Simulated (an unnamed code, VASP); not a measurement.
## Cross-check of CaF2 (Fluorite) between VASP and the unnamed code

Wanted: the spread between two codes on one cell, functional and k mesh. The cell comes out of the VASP series on this material, whose earlier steps may have relaxed, scaled or displaced it; both programs get it as it stands.

Method: plane waves, with VASP 6.6.1 beside it; band structure at PBE with D3(BJ), single point at PBE with D3(BJ) and dielectric response at PBE with D3(BJ), in the unnamed code.

## 1. The structure

Symmetry: Fm-3m, No. 225, cubic system. Conventional cell: a = 5.474 Å, b = 5.474 Å, c = 5.474 Å, α = 90.00°, β = 90.00°, γ = 90.00°. Nearest to Ca lie 8 F at 2.37 Å. F has 4 Ca at 2.37 Å nearest. Farther neighbours and most contacts between anions are not listed.

## 2. VASP: band structure, PBE with D3(BJ)

The same path points are solved in both programs, so levels can be compared one by one.

Lines of VASP's logs that name or quote its potential files are left out.

File INCAR:

```
SYSTEM = CaF2
PREC = Accurate
ENCUT = 520
EDIFF = 1E-06
NELM = 100
ISMEAR = 0
SIGMA = 0.05
LREAL = .FALSE.
ALGO = Normal
GGA = PE
IVDW = 12
NBANDS = 25
LORBIT = 11
LWAVE = .FALSE.
LCHARG = .FALSE.
KPAR = 2
```

File POSCAR:

```
CaF2
1.0
    0.0000000000      2.7369642867      2.7369642867
    2.7369642867      0.0000000000      2.7369642867
    2.7369642867      2.7369642867      0.0000000000
Ca F
1 2
Direct
    0.0000000000      0.0000000000      0.0000000000
    0.2500000000      0.2500000000      0.2500000000
    0.7500000000      0.7500000000      0.7500000000
```

File KPOINTS:

```
Automatic mesh
0
Gamma
8 8 8
0 0 0
```

File KPOINTS_OPT:

```
Line mode
16
Line-mode
Reciprocal
  0.00000000   0.00000000   0.00000000 GAMMA
  0.50000000   0.00000000   0.50000000 X

  0.50000000   0.00000000   0.50000000 X
  0.50000000   0.25000000   0.75000000 W

  0.50000000   0.25000000   0.75000000 W
  0.37500000   0.37500000   0.75000000 K

  0.37500000   0.37500000   0.75000000 K
  0.00000000   0.00000000   0.00000000 GAMMA

  0.00000000   0.00000000   0.00000000 GAMMA
  0.50000000   0.50000000   0.50000000 L

  0.50000000   0.50000000   0.50000000 L
  0.62500000   0.25000000   0.62500000 U

  0.62500000   0.25000000   0.62500000 U
  0.50000000   0.25000000   0.75000000 W

  0.50000000   0.25000000   0.75000000 W
  0.50000000   0.50000000   0.50000000 L

  0.50000000   0.50000000   0.50000000 L
  0.37500000   0.37500000   0.75000000 K

  0.62500000   0.25000000   0.62500000 U
  0.50000000   0.00000000   0.50000000 X
```

The projector-augmented-wave data sets are Ca_sv and F (PBE family, release 64).

Started as:

```sh
mpirun -np 2 vasp_std
```

Numbers of over 12 decimals in the logs are rounded to 6 here.

What it wrote:

```text
[banner, memory and clock lines left out]
running    2 mpi-ranks, on    1 nodes
 distrk:  each k-point on    1 cores,    2 groups
 distr:  one band on    1 cores,    1 groups

 POSCAR found type information on POSCAR CaF
 POSCAR found :  2 types and       3 ions
 LDA part: xc-table for (Slater+PW92), standard interpolation
 POSCAR, INCAR and KPOINTS ok, starting setup
 FFT: planning ... GRIDC
 FFT: planning ... GRID_SOFT
 FFT: planning ... GRID
 WAVECAR not read
 entering main loop
       N       E                     dE             d eps       ncg     rms          rms(c)
DAV:   1     0.198229546536E+03    0.19823E+03   -0.12803E+04  1450   0.972E+02
DAV:   2    -0.931047472836E+01   -0.20754E+03   -0.19931E+03  1704   0.285E+02
DAV:   3    -0.184156222206E+02   -0.91051E+01   -0.90486E+01  1739   0.600E+01
DAV:   4    -0.186358612592E+02   -0.22024E+00   -0.22011E+00  1902   0.826E+00
DAV:   5    -0.186384479020E+02   -0.25866E-02   -0.25866E-02  1719   0.802E-01    0.801E+00
DAV:   6    -0.173112214859E+02    0.13272E+01   -0.36949E+00  1571   0.122E+01    0.296E+00
DAV:   7    -0.173108030520E+02    0.41843E-03   -0.10840E-01  1699   0.255E+00    0.174E+00
DAV:   8    -0.173307651450E+02   -0.19962E-01   -0.41730E-02  1701   0.172E+00    0.268E-01
DAV:   9    -0.173317607026E+02   -0.99556E-03   -0.36532E-03  1675   0.424E-01    0.109E-01
DAV:  10    -0.173331089924E+02   -0.13483E-02   -0.13421E-03  1540   0.225E-01    0.264E-02
DAV:  11    -0.173331130946E+02   -0.41022E-05   -0.85470E-05  1715   0.654E-02    0.111E-02
DAV:  12    -0.173331151475E+02   -0.20529E-05   -0.10139E-05  1686   0.280E-02    0.263E-03
DAV:  13    -0.173331151726E+02   -0.25129E-07   -0.15302E-06  1559   0.968E-03
   1 F= -.17799656E+02 E0= -.17799656E+02  d E =-.310976E-12
 Start KPOINTS_OPT (optional k-point list driver)
k-point batch [1-29\160]
       N       E                     dE             ncg
DAV:   1    -0.224427483103E+04   -0.21957E+05     1450
DAV:   2    -0.815360407345E+04   -0.59093E+04     1713
DAV:   3    -0.841024050600E+04   -0.25664E+03     1735
DAV:   4    -0.841565439352E+04   -0.54139E+01     1687
DAV:   5    -0.841573281734E+04   -0.78424E-01     1643
DAV:   6    -0.841573464207E+04   -0.18247E-02     1656
DAV:   7    -0.841573468596E+04   -0.43890E-04     1663
DAV:   8    -0.841573468694E+04   -0.98040E-06     1161
[...]
k-point batch [146-160\160]
       N       E                     dE             ncg
DAV:   1     0.113287833139E+05   -0.15059E+05      750
DAV:   2     0.830580657562E+04   -0.30230E+04      877
DAV:   3     0.817536893468E+04   -0.13044E+03      914
DAV:   4     0.817280194108E+04   -0.25670E+01      794
DAV:   5     0.817275499942E+04   -0.46942E-01      863
DAV:   6     0.817275384636E+04   -0.11531E-02      816
DAV:   7     0.817275381622E+04   -0.30137E-04      857
DAV:   8     0.817275381550E+04   -0.72650E-06      486
```

From OUTCAR (step 2):

```text
ion  position               nearest neighbor table
   1  0.000  0.000  0.000-   3 2.37   3 2.37   3 2.37   2 2.37   3 2.37   2 2.37   2 2.37   2 2.37

  LATTYP: Found a face centered cubic cell.
 ALAT       =     5.4739285734

 Subroutine GETGRP returns: Found 48 space group operations
 (whereof 48 operations were pure point group operations)

The static configuration has the point symmetry O_h .

 Found     29 irreducible k-points:

   k-points           NKPTS =     29   k-points in BZ     NKDIM =     29   number of bands    NBANDS=     25

   dimension x,y,z NGX =    30 NGY =   30 NGZ =   30
   dimension x,y,z NGXF=    60 NGYF=   60 NGZF=   60

   ENCUT  =  520.0 eV  38.22 Ry    6.18 a.u.   7.20  7.20  7.20*2*pi/ulx,y,z

   NELECT =      24.0000    total number of electrons

 k-points in reciprocal lattice and weights: Automatic mesh
   0.00000000  0.00000000  0.00000000       0.002
   0.12500000  0.00000000  0.00000000       0.016
   0.25000000  0.00000000  0.00000000       0.016
   0.37500000  0.00000000  0.00000000       0.016
   0.50000000  0.00000000  0.00000000       0.008
   0.12500000  0.12500000  0.00000000       0.012
   0.25000000  0.12500000  0.00000000       0.047
   0.37500000  0.12500000  0.00000000       0.047
   0.50000000  0.12500000  0.00000000       0.047
[...]
-0.37500000  0.50000000  0.12500000       0.023
  -0.25000000  0.50000000  0.25000000       0.012

 average (electrostatic) potential at core
       1 -45.8990       2 -76.8689       3 -76.8689

 E-fermi :  -0.7789

 k-point     1 :       0.0000    0.0000    0.0000
  band No.  band energies     occupation
    ...
      8      -3.0922      2.00000
      9      -3.0922      2.00000
     10      -1.2582      2.00000
     11      -1.2581      2.00000
     12      -1.2581      2.00000
     13       6.2363      0.00000
     14       8.1355      0.00000
     15       8.1355      0.00000
     16      10.1718      0.00000
     17      10.1718      0.00000
    ...

 k-point     2 :       0.1250    0.0000    0.0000
  band No.  band energies     occupation
    ...
      8      -3.0227      2.00000
      9      -2.9667      2.00000
     10      -1.4375      2.00000
     11      -1.3289      2.00000
     12      -1.3289      2.00000
     13       6.6346      0.00000
     14       8.1675      0.00000
     15       8.1675      0.00000
     16      10.0237      0.00000
     17      10.1325      0.00000
    ...

 k-point     3 :       0.2500    0.0000    0.0000
  band No.  band energies     occupation
    ...
      8      -2.8401      2.00000
      9      -2.6694      2.00000
     10      -1.8138      2.00000
     11      -1.5093      2.00000
     12      -1.5093      2.00000
     13       7.5387      0.00000
     14       8.2438      0.00000
     15       8.2438      0.00000
     16       9.7886      0.00000
     17      10.0380      0.00000
    ...

 Edisp (eV)   -0.46654

  Total       0.02750     0.02750     0.02750     0.00000    -0.00000     0.00000
  in kB       1.07455     1.07455     1.07455     0.00000    -0.00000     0.00000
  external pressure =        1.07 kB  Pullay stress =        0.00 kB

  energy-cutoff  :      520.00
  volume of cell :       41.01
      direct lattice vectors                 reciprocal lattice vectors
     0.000000000  2.736964287  2.736964287    -0.182684152  0.182684152  0.182684152
     2.736964287  0.000000000  2.736964287     0.182684152 -0.182684152  0.182684152
     2.736964287  2.736964287  0.000000000     0.182684152  0.182684152 -0.182684152

 POSITION                                       TOTAL-FORCE (eV/Angst)
 -----------------------------------------------------------------------------------
      0.00000      0.00000      0.00000        -0.000000     -0.000000     -0.000000
      1.36848      1.36848      1.36848        -0.000000      0.000000     -0.000000
      4.10545      4.10545      4.10545         0.000000     -0.000000      0.000000
 -----------------------------------------------------------------------------------
    total drift:                                0.000000     -0.000000      0.000000

  FREE ENERGIE OF THE ION-ELECTRON SYSTEM (eV)
  ---------------------------------------------------
  free  energy   TOTEN  =       -17.7996560870 eV

  energy  without entropy=      -17.7996560870  energy(sigma->0) =      -17.79965609

 total charge
# of ion       s       p       d       tot
------------------------------------------
    1        2.020   5.869   0.213   8.103
    2        1.733   4.389   0.000   6.123
    3        1.733   4.389   0.000   6.123
--------------------------------------------------
tot          5.487  14.648   0.213  20.348

[... 3 further parts left out ...]
```

The run ends at a pressure of 0.11 GPa.

## 3. The unnamed code: band structure, PBE with D3(BJ)

The unnamed code runs on its default PAW (the set named soft_2) files.

The same cell, functional, mesh and smearing now go to the unnamed code, which takes its cutoff from its data sets.

File input.yaml:

```yaml
crystal:
  lattice:
    - [0.0, 2.7369642867, 2.7369642867]
    - [2.7369642867, 0.0, 2.7369642867]
    - [2.7369642867, 2.7369642867, 0.0]
  atoms:
    - { symbol: Ca, position: [0.0, 0.0, 0.0] }
    - { symbol: F, position: [0.25, 0.25, 0.25] }
    - { symbol: F, position: [0.75, 0.75, 0.75] }
hamiltonian:
  xc: pbe
  pseudopotentials: { kind: paw }
  dispersion: d3bj
kpoints:
  mp_grid: { grid: [8, 8, 8] }
  band_path:
    path:
      - [0.0, 0.0, 0.0]
      - [0.16667, 0.0, 0.16667]
      - [0.33333, 0.0, 0.33333]
      - [0.5, 0.0, 0.5]
      - [0.5, 0.08333, 0.58333]
      - [0.5, 0.18333, 0.68333]
      - [0.5, 0.25, 0.75]
      - [0.45, 0.3, 0.75]
      - [0.40833, 0.34167, 0.75]
      - [0.35, 0.35, 0.7]
      - [0.225, 0.225, 0.45]
      - [0.075, 0.075, 0.15]
      - [0.03333, 0.03333, 0.03333]
      - [0.23333, 0.23333, 0.23333]
      - [0.4, 0.4, 0.4]
      - [0.51667, 0.46667, 0.51667]
      - [0.55833, 0.38333, 0.55833]
      - [0.60833, 0.28333, 0.60833]
      - [0.60833, 0.25, 0.64167]
      - [0.55833, 0.25, 0.69167]
      - [0.51667, 0.25, 0.73333]
      - [0.5, 0.3, 0.7]
      - [0.5, 0.38333, 0.61667]
      - [0.5, 0.48333, 0.51667]
      - [0.475, 0.475, 0.55]
      - [0.425, 0.425, 0.65]
      - [0.38333, 0.38333, 0.73333]
      - [0.59167, 0.18333, 0.59167]
      - [0.55, 0.1, 0.55]
      - [0.5, 0.0, 0.5]
    npoints: 1
scf:
  occupations: { method: gaussian, width: 0.05 }
  n_extra_bands: 7
output:
  forces: true
  stress: true
  eigenvalues: true
```

Started as:

```sh
dft run input.yaml --threads 2 --pin off --max-ram 4608MiB --backend cpu --events-out ev --progress --plain --runs-dir out
```

What it wrote:

```text
scf.n_extra_bands = 7 over 12 filled bands (N_el = 24.0): the run solves 19 bands
Engine: dft, x86_64-unknown-linux-gnu
Pseudopotentials: kind: paw
Pseudopotential: Ca, paw, valence charge 10, recommended cutoff 420 eV (normal), Ca.paw
Pseudopotential: F, paw, valence charge 7, recommended cutoff 420 eV (normal), F.paw
Functional definition: PBE
  parameter kappa = 0.804
  parameter beta = 0.066725
  exchange = pbe_x(kappa = kappa, mu = beta*pi^2/3)
  correlation = pbe_c(beta = beta)
Crystal: 3 atoms, lattice volume = 41.005 Å³
Basis set: ecut = 420 eV, 821 PW (Γ), exchange–correlation on 54×54×54 points (8 copies of the dense FFT grid, shifted against one another)
Bands: 19, of which v1, the nominal top of the filled ones, is band 12 counted from 1 (11 counted from 0)
Symmetry: 48 space group operations
Space group: Fm-3m (ITA 225), of the structure as read, at distance tolerance 3.4e-5 Å
k-points: 29 of 512
Non-local potential: Ca, projectors of the file, l = 0: 3, l = 1: 2, l = 2: 2
Non-local potential: F, projectors of the file, l = 0: 2, l = 1: 2, l = 2: 1
PAW form: soft (Blöchl's): semilocal exchange-correlation on the pseudo side does not see the compensation charge
PAW one-centre angular grid: Ca, 110 points (default); XC on 64 Gauss nodes
PAW one-centre angular grid: F, 110 points (default); XC on 64 Gauss nodes
Initial density: superposition of atomic densities (neutral atoms: chi_scale 0, normalization atom), corrected by the library's trained network
Initial wavefunctions: pseudopotential atomic-orbital guess
Functional: x = pbe(κ = 0.804, μ = 0.219515), c = pbe(β = 0.066725)
SCF iter   1: F=—  HF=-3440.273175 eV  |F-HF|=—  |Δ(HF+E_count)|=         —  Δρ=1.20e-3  dr2=4.47e-4  ethr=1.77e-3  ⟨swp⟩=8.0  Hψ=3523  notcnv=0  defer=1
preconditioner: auto → none  [insulator: Δε(μ)=7.266 eV  Ē_g=19.710 eV  σ=0.050 eV  W_gap=1.00  n_scr=14 (ndim 8)  ℏωp=27.2 eV  f_vac=0.121  D(μ)=0.00/eV (n_scr^D=0)  ε∞_Penn≈2.9]
SCF iter   2: F=—  HF=-3440.273689 eV  |F-HF|=—  |Δ(HF+E_count)|=   5.13e-4  Δρ=1.75e-3  dr2=9.18e-4  ethr=1.86e-6  ⟨swp⟩=2.1  Hψ=1117  notcnv=0  defer=1
SCF iter   3: F=—  HF=-3440.273482 eV  |F-HF|=—  |Δ(HF+E_count)|=   2.07e-4  Δρ=6.12e-4  dr2=1.32e-4  ethr=1.86e-6  ⟨swp⟩=2.0  Hψ=689  notcnv=0  defer=1
SCF iter   4: F=—  HF=-3440.273493 eV  |F-HF|=—  |Δ(HF+E_count)|=   1.14e-5  Δρ=2.07e-4  dr2=1.57e-5  ethr=5.49e-7  ⟨swp⟩=2.3  Hψ=698  notcnv=0  defer=1
SCF iter   5: F=—  HF=-3440.273213 eV  |F-HF|=—  |Δ(HF+E_count)|=   2.81e-4  Δρ=2.55e-5  dr2=3.04e-7  ethr=6.55e-8  ⟨swp⟩=2.0  Hψ=776  notcnv=0  defer=1
SCF iter   6: F=—  HF=-3440.273213 eV  |F-HF|=—  |Δ(HF+E_count)|=   3.57e-8  Δρ=2.47e-5  dr2=2.38e-7  ethr=4.17e-10  ⟨swp⟩=7.2  Hψ=2346  notcnv=0
SCF iter   7: F=-3440.273213 eV  HF=-3440.273213 eV  |F-HF|=3.26e-8  |Δ(HF+E_count)|=   6.38e-8  Δρ=9.59e-6  dr2=3.55e-8  ethr=4.17e-10  ⟨swp⟩=2.2  Hψ=1721  notcnv=0
SCF 1 converged in 7 iterations: F = -3440.273213 eV  dr2 = 3.55e-8
  greatest PAW one-centre occupation: 0.995 electrons in one spin orbital (limit 2), on the Ca atom at site 0 (counted from 0), in its partial waves of l = 0
NSCF: frozen V_eff on 30 k-points
SCF converged after 7 iterations
Free energy (F): -3440.273213 eV
Harris-Foulkes:  -3440.273213 eV  (|F-HF|=3.26e-8)
Internal energy: -3440.273213 eV  (E = F + TS)
E sigma→0 (E₀):  -3440.273213 eV
Fermi energy:    6.894759 eV
--- Per-component energies (eV) ---
  E_band       = -188.077003
  E_kinetic    = 693.784005
  E_local      = -1794.017444  (includes V_loc(G=0)·N_el)
  E_nonlocal   = 210.102427
  E_hartree    = 638.710937
  E_xc         = -299.000992
  E_vxc        = -378.544563  (∫ρ·V_xc dr)
  E_paw        = -1259.558636  (= ΣΔE_a)
  E_vpaw       = -196.832013  (= ΣTr[D̂ρ^β])
  E_aug_tail   = 0.004098  (compensation charges beyond the density's cutoff)
  E_ewald      = -1629.830942
  E_disp       = -0.466665  (pairwise vdW)
  E_smearing   = -0.000000  (= −TS)
  E_closure    = -0.000000  (closes the sum)
  Σ components = -3440.273213   (vs F -3440.273213, Δ=0.00e0)
--- Forces (eV/Å), atoms counted from 1 ---
  atom   1  Ca    -0.00000000    -0.00000000    -0.00000000
  atom   2  F      0.00000000    -0.00000000     0.00000000
  atom   3  F     -0.00000000     0.00000000    -0.00000000
  max |Σ_I F_I| component: 5.78e-18 eV/Å
--- Stress (GPa, compression-positive) ---
       -0.200140      -0.000000       0.000000
        0.000000      -0.200140       0.000000
       -0.000000       0.000000      -0.200140
  P = ⅓ Tr σ = -0.2001 GPa (-2.001 kbar)
--- Band table (eV; the first three rows and the last of 29) ---
  k-point 0: bands = [... 8 lower, 1.1804, 3.0104, 3.0104, 3.0104, 10.5253, 12.4085, 12.4085, 14.4367, ... 3 higher]
  k-point 1: bands = [... 8 lower, 1.3056, 2.8310, 2.9389, 2.9389, 10.9231, 12.4403, 12.4403, 14.2897, ... 3 higher]
  k-point 2: bands = [... 8 lower, 1.6008, 2.4564, 2.7587, 2.7587, 11.8247, 12.5161, 12.5161, 14.0562, ... 3 higher]
  k-point 28: bands = [... 8 lower, 2.2307, 2.2307, 2.9896, 3.1746, 11.6914, 12.9787, 13.1588, 13.1588, ... 3 higher]
```

It took 0.96 s on 2 threads of Intel Xeon Platinum 8488C (Sapphire Rapids), shared host; peak memory 0.32 GiB; 1.5 s of CPU time.

## 4. Comparison

Known differences besides the PAW data sets themselves: the cutoff is 420 eV in the unnamed code and 520 eV in VASP; VASP leaves aspherical gradient terms in its spheres out (LASPH is not set), the unnamed code keeps them. Total energies have different zeros and are not compared.

Both answers:

```csv
quantity,unnamed code,VASP,difference
pressure (GPa),-0.20,0.11,-0.31
gap over the path points (eV),7.261,7.239,+0.022
```

Levels at points of the path, from each program's valence-band top (eV; 4 filled, then empty):

| k (reciprocal lattice) | unnamed code | VASP |
| --- | --- | --- |
| 0.000 0.000 0.000 | -2.08 -0.25 -0.25 -0.25 7.26 9.14 9.14 | -2.09 -0.26 -0.26 -0.26 7.24 9.14 9.14 |
| 0.167 0.000 0.167 | -1.62 -0.97 -0.24 -0.24 8.15 9.08 9.35 | -1.63 -0.98 -0.24 -0.24 8.13 9.07 9.34 |
| 0.333 0.000 0.333 | -1.78 -0.59 -0.29 -0.29 8.40 9.79 10.00 | -1.79 -0.60 -0.29 -0.29 8.39 9.79 10.00 |
| 0.500 0.000 0.500 | -1.64 -0.36 -0.36 0.00 8.11 9.48 10.05 | -1.64 -0.36 -0.36 0.00 8.10 9.48 10.04 |
| 0.500 0.083 0.583 | -1.56 -0.45 -0.34 -0.02 8.18 9.53 9.98 | -1.56 -0.46 -0.34 -0.02 8.16 9.52 9.97 |
| 0.500 0.183 0.683 | -1.29 -0.77 -0.29 -0.07 8.36 9.70 9.78 | -1.29 -0.77 -0.30 -0.07 8.35 9.69 9.78 |
| 0.500 0.250 0.750 | -1.03 -1.03 -0.27 -0.09 8.43 9.71 9.89 | -1.03 -1.03 -0.28 -0.09 8.42 9.71 9.89 |
| 0.450 0.300 0.750 | -1.24 -0.84 -0.31 -0.10 8.40 9.73 9.76 | -1.24 -0.84 -0.31 -0.10 8.40 9.73 9.75 |
| 0.408 0.342 0.750 | -1.41 -0.69 -0.39 -0.10 8.37 9.69 9.77 | -1.41 -0.70 -0.39 -0.10 8.36 9.68 9.76 |
| 0.350 0.350 0.700 | -1.43 -0.74 -0.49 -0.13 8.44 9.69 9.75 | -1.43 -0.75 -0.49 -0.13 8.43 9.69 9.74 |

Among the levels compared (up to four filled and three empty ones at each point), filled levels agree within 6 meV and empty ones within 23 meV. The unnamed code's pressure holds a Pulay correction of 0.57 GPa; VASP's holds none.

## 5. What moves the difference

An all-electron run, which needs no data sets, serves as referee.

| run | difference in gap over the path points (eV) |
| --- | --- |
| as above | 0.022 |
| unnamed code's all-electron LAPW method | 0.015 |

The further unnamed-code run took 5.2 s on 2 threads of Intel Xeon Platinum 8488C (Sapphire Rapids), shared host.

## 6. VASP: single point, PBE with D3(BJ)

With cell and atoms fixed, the geometry can't cause a difference; cores, projectors, grids and the points listed under the comparison can.

Edit INCAR of step 2 so:

```diff
@@ -5,3 +5,3 @@
 NELM = 100
-ISMEAR = 0
+ISMEAR = -5
 SIGMA = 0.05
@@ -16 +16,2 @@
 KPAR = 2
+NEDOS = 2001
```

POSCAR is that of step 2.

File KPOINTS:

```
Automatic mesh
0
Gamma
12 12 12
0 0 0
```

Started as:

```sh
mpirun -np 2 vasp_std
```

What it wrote:

```text
[... set-up lines as in an earlier step ...]
 entering main loop
       N       E                     dE             d eps       ncg     rms          rms(c)
DAV:   1     0.199207071195E+03    0.19921E+03   -0.12787E+04  3600   0.974E+02
DAV:   2    -0.905992352597E+01   -0.20827E+03   -0.19964E+03  4084   0.288E+02
DAV:   3    -0.184153741438E+02   -0.93555E+01   -0.92959E+01  4373   0.619E+01
DAV:   4    -0.186360938257E+02   -0.22072E+00   -0.22056E+00  4531   0.820E+00
[...]
DAV:  11    -0.173331496081E+02   -0.30863E-05   -0.87229E-05  4299   0.666E-02    0.110E-02
DAV:  12    -0.173331520988E+02   -0.24908E-05   -0.10343E-05  4149   0.285E-02    0.271E-03
DAV:  13    -0.173331520918E+02    0.70299E-08   -0.15184E-06  3890   0.979E-03
   1 F= -.17799693E+02 E0= -.17799693E+02  d E =0.000000E+00
```

OUTCAR, selected parts (step 6):

```text
 Edisp (eV)   -0.46654

  Total       0.02784     0.02784     0.02784    -0.00000     0.00000     0.00000
  in kB       1.08760     1.08760     1.08760    -0.00000     0.00000     0.00000
  external pressure =        1.09 kB  Pullay stress =        0.00 kB

 POSITION                                       TOTAL-FORCE (eV/Angst)
 -----------------------------------------------------------------------------------
      0.00000      0.00000      0.00000        -0.000000      0.000000      0.000000
      1.36848      1.36848      1.36848        -0.000000     -0.000000     -0.000000
      4.10545      4.10545      4.10545         0.000000      0.000000     -0.000000
 -----------------------------------------------------------------------------------
    total drift:                                0.000000     -0.000000      0.000000

  FREE ENERGIE OF THE ION-ELECTRON SYSTEM (eV)
  ---------------------------------------------------
  free  energy   TOTEN  =       -17.7996930062 eV

  energy  without entropy=      -17.7996930062  energy(sigma->0) =      -17.79969301

[... 1 part as in an earlier step ...]

[... 2 further parts left out ...]
[key lines of the parts left out:]
E-fermi :  -0.9861
```

The run ends at a pressure of 0.11 GPa.

[end of part 1 of 2]

[Lines on the potential files, build, host, timing and source positions are cut from VASP's logs without a mark.]

[Logs are printed without paths, hosts, clocks, repeated set-up lines and the standing remarks that a program may print on its own settings, such as how far it seeks lower states.]

[Hosts, paths, dates, database ids (printed as entryN), source tags and the programs' standing remarks are cut or masked in the printed files.]
